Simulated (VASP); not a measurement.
# Rb4Sn2Au7 (R-3m) in VASP: single point with r2SCAN

Aim: the single point of Rb4Sn2Au7 with r2SCAN.

Everything below comes from runs of VASP 6.6.1. Logs are shortened: lines on timing, memory, paths and dates and some standing lists are left out, and cuts for length are marked.

### 1 The cell of the first run

The structure is trigonal, space group R-3m (No. 166). Conventional cell: a = 6.991 Å, b = 6.991 Å, c = 29.739 Å, α = 90.00°, β = 90.00°, γ = 120.00°. Within 4.8 Å of Rb (site symmetry 3m) lie 9 Au at 3.65 to 4.07 Å and 4 Rb at 3.84 to 4.22 Å and 6 Sn at 4.14 to 4.57 Å. Rb (site symmetry 3m) has 12 Au at 3.69 to 4.07 Å and 4 Rb at 3.84 to 4.16 Å and 4 Sn at 3.93 to 4.98 Å within 5.0 Å. Sn (site symmetry 3m) has 3 Au at 2.67 Å and 1 Sn at 3.06 Å within 3.5 Å. Within 3.7 Å of Au (site symmetry -3m) lie 6 Au at 2.81 Å. Au (site symmetry m) has 1 Sn at 2.67 Å and 3 Au at 2.81 Å within 3.5 Å.

### 2 Single point, r2SCAN

File POSCAR:

```
Rb4Sn2Au7
1.0
    3.4956375201      2.0182072616      9.9128979603
   -3.4956375201      2.0182072616      9.9128979603
    0.0000000000     -4.0364145282      9.9128979593
Rb Sn Au
4 2 7
Direct
    0.8128496664      0.8128496664      0.8128496664
    0.1871503336      0.1871503336      0.1871503336
    0.6836104587      0.6836104587      0.6836104587
    0.3163895413      0.3163895413      0.3163895413
    0.4485846039      0.4485846039      0.4485846039
    0.5514153961      0.5514153961      0.5514153961
    0.0000000000      0.0000000000      0.0000000000
    0.7888115869      0.1912231457      0.7888115869
    0.7888115869      0.7888115869      0.1912231457
    0.1912231457      0.7888115869      0.7888115869
    0.2111884131      0.8087768543      0.2111884131
    0.8087768543      0.2111884131      0.2111884131
    0.2111884131      0.2111884131      0.8087768543
```

File INCAR.step1:

```
SYSTEM = Rb4Sn2Au7
ALGO = Normal ; EDIFF = 1E-5
ENCUT = 550 ; GGA = PE
GGA_COMPAT = .False. ; ISMEAR = -1
KPAR = 4 ; LASPH = .True.
LCHARG = .False. ; LREAL = .False.
LWAVE = .True. ; NBANDS = 82
NELM = 120 ; PREC = Accurate
SIGMA = 0.1
```

File INCAR.step2:

```
SYSTEM = Rb4Sn2Au7
ALGO = Normal ; EDIFF = 1E-6
ENCUT = 550 ; GGA_COMPAT = .False.
ISIF = 2 ; ISMEAR = -1
ISTART = 1 ; KPAR = 4
LASPH = .True. ; LCHARG = .False.
LMIXTAU = .True. ; LREAL = .False.
LWAVE = .False. ; METAGGA = R2SCAN
NBANDS = 82 ; NELM = 120
PREC = Accurate ; SIGMA = 0.1
```

File KPOINTS:

```
k-points
0
Gamma
  6 6 6
  0 0 0
```

Potentials or basis: VASP PAW PBE potentials, release 64 (Rb_sv, Sn_d, Au).

Run with:

```console
$ cat potpaw_PBE.64/Rb_sv/POTCAR potpaw_PBE.64/Sn_d/POTCAR potpaw_PBE.64/Au/POTCAR > POTCAR
$ cp INCAR.step1 INCAR
$ mpirun -np 4 vasp_std > vasp.out
$ cp INCAR.step2 INCAR
$ mpirun -np 4 vasp_std > vasp.out
```

OUTCAR:

```text
SYSTEM = Rb4Sn2Au7
   EDIFF = 1E-6
   ENCUT = 550
   ISIF = 2
   ISMEAR = -1
   ISTART = 1
   LASPH = .True.
   LREAL = .False.
   METAGGA = R2SCAN
   NELM = 120
   PREC = Accurate

 ion  position               nearest neighbor table
   1  0.813  0.813  0.813-   8 3.65  10 3.65   9 3.65   3 3.84  13 4.07  13 4.07  11 4.07  12 4.07
                            11 4.07  12 4.07   5 4.14   5 4.14   5 4.14   2 4.22   2 4.22   2 4.22
   2  0.187  0.187  0.187-  11 3.65  12 3.65  13 3.65   4 3.84   9 4.07   9 4.07   8 4.07  10 4.07
                             8 4.07  10 4.07   6 4.14   6 4.14   6 4.14   1 4.22   1 4.22   1 4.22
   3  0.684  0.684  0.684-   8 3.69  10 3.69   9 3.69   1 3.84   6 3.93  13 3.95  13 3.95  12 3.95
                            11 3.95  11 3.95  12 3.95   7 4.07   7 4.07   7 4.07   4 4.16   4 4.16
   4  0.316  0.316  0.316-  11 3.69  12 3.69  13 3.69   2 3.84   5 3.93   9 3.95   9 3.95   8 3.95
                            10 3.95   8 3.95  10 3.95   7 4.07   7 4.07   7 4.07   3 4.16   3 4.16
   5  0.449  0.449  0.449-  11 2.67  12 2.67  13 2.67   6 3.06   4 3.93   1 4.14   1 4.14   1 4.14
                             2 4.57   2 4.57   2 4.57
   6  0.551  0.551  0.551-   8 2.67  10 2.67   9 2.67   5 3.06   3 3.93   2 4.14   2 4.14   2 4.14
                             1 4.57   1 4.57   1 4.57
   7  0.000  0.000  0.000-   8 2.81  10 2.81  11 2.81  12 2.81   9 2.81  13 2.81   3 4.07   3 4.07
                             4 4.07   4 4.07   3 4.07   4 4.07
   8  0.789  0.191  0.789-   6 2.67   7 2.81  10 2.81   9 2.81   1 3.65   3 3.69   4 3.95   4 3.95
                             2 4.07   2 4.07
   9  0.789  0.789  0.191-   6 2.67   7 2.81   8 2.81  10 2.81   1 3.65   3 3.69   4 3.95   4 3.95
                             2 4.07   2 4.07
  10  0.191  0.789  0.789-   6 2.67   7 2.81   8 2.81   9 2.81   1 3.65   3 3.69   4 3.95   4 3.95
                             2 4.07   2 4.07
  11  0.211  0.809  0.211-   5 2.67   7 2.81  12 2.81  13 2.81   2 3.65   4 3.69   3 3.95   3 3.95
                             1 4.07   1 4.07
  12  0.809  0.211  0.211-   5 2.67   7 2.81  11 2.81  13 2.81   2 3.65   4 3.69   3 3.95   3 3.95
                             1 4.07   1 4.07
  13  0.211  0.211  0.809-   5 2.67   7 2.81  11 2.81  12 2.81   2 3.65   4 3.69   3 3.95   3 3.95
                             1 4.07   1 4.07

  LATTYP: Found a trigonal (rhomboedric) cell.
 ALAT       =    10.7031858899
 COS(alpha) =     0.7866676863

  Lattice vectors:

 A1 = (   3.4956375201,   2.0182072616,   9.9128979603)
 A2 = (  -3.4956375201,   2.0182072616,   9.9128979603)
 A3 = (   0.0000000000,  -4.0364145282,   9.9128979593)

Analysis of symmetry for initial positions (statically):
=====================================================================
 Subroutine PRICEL returns:
 Original cell was already a primitive cell.

[... 157 lines left out ...]
   EFERMI =   0.00;   METHOD = LEGACY
   ISMEAR =    -1;   SIGMA  =   0.10  broadening in eV -4-tet -1-fermi 0-gaus
   EFERMI_NEDOS =   21; number of points for ismear=-14 and -15
   IALGO  =     38    algorithm
   IMIX   =      4    mixing-type and parameters
     AMIX     =   0.40;   BMIX     =  1.00
     AMIX_MAG =   1.60;   BMIX_MAG =  1.00
  volume/ion in A,a.u.               =      32.28       217.82
  Fermi-wavevector in a.u.,A,eV,Ry     =   1.138151  2.150793 17.624817  1.295388
  Thomas-Fermi vector in A             =   2.274856
   LORBIT       =      0    0 simple, 1 ext, 2 COOP (PROOUT), +10 PAW based schemes
   METAGGA = R2SCAN    functional components
   LHFCALC =     F    Hartree Fock is set to
   AEXX    =    0.0000 exact exchange contribution
   IVDW    =     0    specifies the selected vdW correction
   LEPSILON=     F    determine dielectric tensor
   LRPA    =     F    only Hartree local field effects (RPA)
 non-spin polarized calculation
  energy-cutoff  :      550.00
  volume of cell :      419.61
 maximum number of plane-waves:     12353
 NGX is ok and might be reduce to    84
   NGX = 41   NGY = 41   NGZ = 41

 number of electron     141.0000004 magnetization

 Free energy of the ion-electron system (eV)
  ---------------------------------------------------
  ext. energy  EPLUGINS =         0.00000000
  ---------------------------------------------------
  free energy    TOTEN  =      -464.33659279 eV

  energy without entropy =     -464.21839342  energy(sigma->0) =     -464.27749311

 E-fermi :   3.7387     XC(G=0):  -9.3567

 val. band max:        3.7382962338   @ k =   0.3333   0.3333   0.0000
 cond. band min:       3.7417720792   @ k =  -0.3333   0.3333   0.1667
 fundamental gap:      0.0034758455
 Fermi energy:         3.7387309331

 k-point     1 :       0.0000    0.0000    0.0000
  band No.  band energies     occupation
      1     -25.5701      2.00000
      2     -25.5490      2.00000
      3     -25.4220      2.00000
      4     -25.3971      2.00000
      5     -18.3098      2.00000
      6     -18.2572      2.00000
[... 2029 lines left out ...]
     81       7.3497      0.00000
     82       7.5011      0.00000

 [... further k-points ...]
[... 5 lines left out ...]
  --------------------------------------------------------------------------------------
  -------------------------------------------------------------------------------------
  Total       -5.0695972     -5.0695972     -5.2877418     -0.0000000      0.0000000      0.0000000
  in kB      -19.3570867    -19.3570867    -20.1900214     -0.0000000      0.0000000      0.0000000
  external PRESSURE =     -19.6347316 kB  Pullay stress =       0.0000000 kB

 VOLUME and BASIS-vectors are now :
 -----------------------------------------------------------------------------
  energy-cutoff  :      550.00
  volume of cell :      419.61
      direct lattice vectors                 reciprocal lattice vectors
     3.495637520  2.018207262  9.912897960     0.143035425  0.082581541  0.033626225
    -3.495637520  2.018207262  9.912897960    -0.143035425  0.082581541  0.033626225
     0.000000000 -4.036414528  9.912897959     0.000000000 -0.165163083  0.033626225

 POSITION                                       TOTAL-FORCE (eV/Angst)
 -----------------------------------------------------------------------------------
      0.00000     -0.00000     24.17309         0.000000      0.000000     -0.000678
      0.00000     -0.00000      5.56561         0.000000     -0.000000      0.000678
      0.00000     -0.00000     20.32968         0.000000     -0.000000      0.001295
      0.00000     -0.00000      9.40901         0.000000      0.000000     -0.001295
      0.00000     -0.00000     13.34032         0.000000     -0.000000      0.014602
      0.00000     -0.00000     16.39837         0.000000      0.000000     -0.014602
      0.00000      0.00000      0.00000        -0.000000      0.000000      0.000000
      2.08895     -1.20606     17.53439        -0.004885      0.002820     -0.001405
      0.00000      2.41211     17.53439         0.000000     -0.005641     -0.001405
     -2.08895     -1.20606     17.53439         0.004885      0.002820     -0.001405
     -2.08895      1.20606     12.20430         0.004885     -0.002820      0.001405
      2.08895      1.20606     12.20430        -0.004885     -0.002820      0.001405
      0.00000     -2.41211     12.20430         0.000000      0.005641      0.001405
 -----------------------------------------------------------------------------------
    total drift:                                0.000000      0.000000     -0.000000

  FREE ENERGIE OF THE ION-ELECTRON SYSTEM (eV)
  ---------------------------------------------------
  free  energy   TOTEN  =      -464.3365927897 eV

  energy  without entropy=     -464.2183934237  energy(sigma->0) =     -464.27749311
```

OUTCAR.step1:

```text
SYSTEM = Rb4Sn2Au7
   EDIFF = 1E-5
   ENCUT = 550
   GGA = PE
   ISMEAR = -1
   LASPH = .True.
[... 2318 lines left out ...]
     -2.08895      1.20606     12.20430         0.055962     -0.032309      0.022990
      2.08895      1.20606     12.20430        -0.055962     -0.032309      0.022990
      0.00000     -2.41211     12.20430        -0.000000      0.064619      0.022990
 -----------------------------------------------------------------------------------
    total drift:                                0.000000      0.000000     -0.000000

  FREE ENERGIE OF THE ION-ELECTRON SYSTEM (eV)
  ---------------------------------------------------
  free  energy   TOTEN  =       -38.6769417302 eV

  energy  without entropy=      -38.5541920851  energy(sigma->0) =      -38.61556691
```

It took 85 min on 4 MPI ranks of AMD EPYC 9R14 (Zen 4), shared host; peak memory 1.9 GiB.

Results:

| Item | Value |
| --- | --- |
| Free energy | -464.3366 eV |
| Pressure | -2.0 GPa |
| Largest force | 0.015 eV/Å |
| Band gap on the k mesh | zero (an odd number of electrons rules out a gap without spin polarisation) |

Forces in eV/Å, atoms in the order of the input:
```
Rb   0.000  0.000 -0.001
Rb   0.000  0.000  0.001
Rb   0.000  0.000  0.001
Rb   0.000  0.000 -0.001
Sn   0.000  0.000  0.015
Sn   0.000  0.000 -0.015
Au   0.000  0.000  0.000
Au  -0.005  0.003 -0.001
Au   0.000 -0.006 -0.001
Au   0.005  0.003 -0.001
Au   0.005 -0.003  0.001
Au  -0.005 -0.003  0.001
Au   0.000  0.006  0.001
```

Caveat: the PAW data sets were made with another functional, which shifts forces and pressure a little; spin-orbit coupling is left out, which moves the levels of the heavy elements.
